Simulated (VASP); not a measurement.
# Moments of LaCo2P2 against U, part 2 of 2

How do the moments of LaCo2P2 change with U? The starting structure is a computed structure from the Materials Project. The reference starts from ferromagnetic moments.

VASP 6.6.1.

Results so far: PBEsol 0.49 μB on Co; PBEsol+U (Co d 1 eV) 0.56 μB on Co.

## 4. Run with PBEsol+U (Co d 2 eV) (continued)

Level of this step: PBEsol, DFT+U (Co d 2 eV), spin-polarised from a ferromagnetic start; plane waves and PAW (La, Co, P) (VASP).

From OUTCAR (step 4):

```text
  Total       -2.4308312     -2.4308312     -2.8461798      0.0000000      0.0000000      0.0000000
  in kB      -48.9657745    -48.9657745    -57.3324040      0.0000000      0.0000000      0.0000000
  external PRESSURE =     -51.7546510 kB  Pullay stress =       0.0000000 kB

 POSITION                                       TOTAL-FORCE (eV/Angst)
 -----------------------------------------------------------------------------------
      0.00000      0.00000      0.00000         0.000000      0.000000      0.000000
      1.90019      0.00000      2.75353         0.000000      0.000000     -0.000000
      0.00000      1.90019      2.75353         0.000000      0.000000     -0.000000
      0.00000      0.00000      7.15532         0.000000      0.000000      0.058847
      0.00000      0.00000      3.85878        -0.000000     -0.000000     -0.058847
 -----------------------------------------------------------------------------------
    total drift:                               -0.000000     -0.000000     -0.000000

  FREE ENERGIE OF THE ION-ELECTRON SYSTEM (eV)
  ---------------------------------------------------
  free  energy   TOTEN  =       -34.2308776906 eV

  energy  without entropy=      -34.2313885829  energy(sigma->0) =      -34.23104799

 magnetization (x)
# of ion       s       p       d       f       tot
--------------------------------------------------
    1       -0.001   0.000   0.006  -0.003   0.002
    2        0.008  -0.007   0.641   0.000   0.642
    3        0.008  -0.007   0.641   0.000   0.642
    4        0.002   0.005   0.000   0.000   0.007
    5        0.002   0.005   0.000   0.000   0.007
--------------------------------------------------
tot          0.019  -0.005   1.288  -0.003   1.300

[... 2 parts as in an earlier step ...]

[... 1 further part left out ...]
[key lines of the parts left out:]
E-fermi :   9.8192
```

PBEsol+U (Co d 2 eV): the moments inside the Co spheres have a mean size of 0.64 μB, and the cell carries 1.25 μB, with no gap.

## 5. Run with PBEsol+U (Co d 4 eV)

Against step 2 the input has LDAU = .TRUE., LDAUTYPE = 2, LDAUL = -1 2 -1, LDAUU = 0 4 0, LDAUJ = 0 0 0 and LDAUPRINT = 1.

The input, INCAR:

```
SYSTEM = LaCo2P2
PREC = Accurate
ENCUT = 400
EDIFF = 1E-07
NELM = 200
ISMEAR = 1
SIGMA = 0.15
LREAL = .FALSE.
ALGO = Normal
GGA = PS
NBANDS = 31
ISPIN = 2
MAGMOM = 0 2.4 2.4 0 0
LDAU = .TRUE.
LDAUTYPE = 2
LDAUL = -1 2 -1
LDAUU = 0 4 0
LDAUJ = 0 0 0
LDAUPRINT = 1
LASPH = .TRUE.
LMAXMIX = 6
AMIX = 0.2
BMIX = 1E-04
AMIX_MAG = 0.8
BMIX_MAG = 1E-04
LORBIT = 11
LWAVE = .FALSE.
LCHARG = .FALSE.
KPAR = 8
```

The input, POSCAR:

```
LaCo2P2
1.0
   -1.9001893235      1.9001893235      5.5070500327
    1.9001893235     -1.9001893235      5.5070500327
    1.9001893235      1.9001893235     -5.5070500327
La Co P
1 2 2
Direct
    0.0000000000      0.0000000000      0.0000000000
    0.2500000000      0.7500000000      0.5000000000
    0.7500000000      0.2500000000      0.5000000000
    0.6496509100      0.6496509100      0.0000000000
    0.3503490900      0.3503490900      0.0000000000
```

The input, KPOINTS:

```
Automatic mesh
0
Gamma
12 12 12
0 0 0
```

PAW data sets: La, Co and P (PBE family, release 64).

On the command line:

```console
> mpirun -np 8 vasp_std
```

Output:

```text
[... set-up lines as in an earlier step ...]
 entering main loop
       N       E                     dE             d eps       ncg     rms          rms(c)
DAV:   1     0.269640715603E+03    0.26964E+03   -0.12582E+04 21444   0.141E+03
DAV:   2     0.484615645755E+01   -0.26479E+03   -0.23919E+03 20941   0.274E+02
DAV:   3    -0.311375837259E+02   -0.35984E+02   -0.33606E+02 24411   0.118E+02
DAV:   4    -0.339254574676E+02   -0.27879E+01   -0.27442E+01 35466   0.317E+01
[...]
DAV:  21    -0.309464076681E+02   -0.15404E-06   -0.68487E-07 28688   0.601E-03    0.154E-03
DAV:  22    -0.309464077811E+02   -0.11300E-06   -0.18587E-07 16073   0.401E-03    0.886E-04
DAV:  23    -0.309464078141E+02   -0.33000E-07   -0.13548E-07 15698   0.288E-03
   1 F= -.30946408E+02 E0= -.30946362E+02  d E =-.136134E-03  mag=     1.5057
```

The job ended after 6.1 min (8 MPI ranks of Intel Xeon Platinum 8488C (Sapphire Rapids), shared host; peak memory 5.2 GiB; 49 min of CPU time).

Parts of OUTCAR (step 5):

```text
  Total       -2.2929666     -2.2929666     -4.4013924      0.0000000      0.0000000      0.0000000
  in kB      -46.1886805    -46.1886805    -88.6600366      0.0000000      0.0000000      0.0000000
  external PRESSURE =     -60.3457992 kB  Pullay stress =       0.0000000 kB

 POSITION                                       TOTAL-FORCE (eV/Angst)
 -----------------------------------------------------------------------------------
      0.00000      0.00000      0.00000         0.000000      0.000000      0.000000
      1.90019      0.00000      2.75353         0.000000      0.000000     -0.000000
      0.00000      1.90019      2.75353         0.000000      0.000000     -0.000000
      0.00000      0.00000      7.15532         0.000000      0.000000      0.387940
      0.00000      0.00000      3.85878        -0.000000     -0.000000     -0.387940
 -----------------------------------------------------------------------------------
    total drift:                               -0.000000     -0.000000     -0.000000

  FREE ENERGIE OF THE ION-ELECTRON SYSTEM (eV)
  ---------------------------------------------------
  free  energy   TOTEN  =       -30.9464078141 eV

  energy  without entropy=      -30.9462716803  energy(sigma->0) =      -30.94636244

 magnetization (x)
# of ion       s       p       d       f       tot
--------------------------------------------------
    1       -0.002  -0.000   0.004  -0.007  -0.005
    2        0.007  -0.013   0.815   0.000   0.809
    3        0.007  -0.013   0.815   0.000   0.809
    4        0.003  -0.003   0.000   0.000  -0.000
    5        0.003  -0.003   0.000   0.000  -0.000
--------------------------------------------------
tot          0.018  -0.033   1.633  -0.007   1.611

[... 2 parts as in an earlier step ...]

[... 1 further part left out ...]
[key lines of the parts left out:]
E-fermi :   9.6596
```

PBEsol+U (Co d 4 eV): the moments inside the Co spheres have a mean size of 0.81 μB, and the cell carries 1.51 μB, with no gap.

## 6. The runs compared

```
                 run  mean size of the moment on Co (μB)  cell (μB)  gap on the mesh (eV)  core minutes
              PBEsol                                0.49       1.01                  none          46.8
PBEsol+U (Co d 1 eV)                                0.56       1.13                  none          41.1
PBEsol+U (Co d 2 eV)                                0.64       1.25                  none          44.9
PBEsol+U (Co d 4 eV)                                0.81       1.51                  none          48.9
```

Core minutes are wall time times ranks of the run shown, on a shared host.

## 7. What came out

| Quantity | Value |
| --- | --- |
| mean size of the moment on Co, PBEsol | 0.49 μB |
| mean size of the moment on Co, PBEsol+U (Co d 1 eV) | 0.56 μB |
| mean size of the moment on Co, PBEsol+U (Co d 2 eV) | 0.64 μB |
| mean size of the moment on Co, PBEsol+U (Co d 4 eV) | 0.81 μB |

What this shows: In order of rising U the Co moment is 0.49, 0.56, 0.64, 0.81 μB, and no run opens a gap in this ferromagnetic order. DFT+U can end in one of several states, and no search among them was made. Orbital moments aren't included. Moments are counted inside the PAW spheres, so the part between the atoms is missing from them. The magnetic order was set by hand and not searched for; longer or canted orders weren't tried. Further runs on this material are not shown.

[Lines on the potential files, build, host, timing and source positions are cut from VASP's logs without a mark.]

[Logs are printed without paths, hosts, clocks, repeated set-up lines and the standing remarks that a program may print on its own settings, such as how far it seeks lower states.]

[Hosts, paths, dates, database ids (printed as entryN), source tags and the programs' standing remarks are cut or masked in the printed files.]
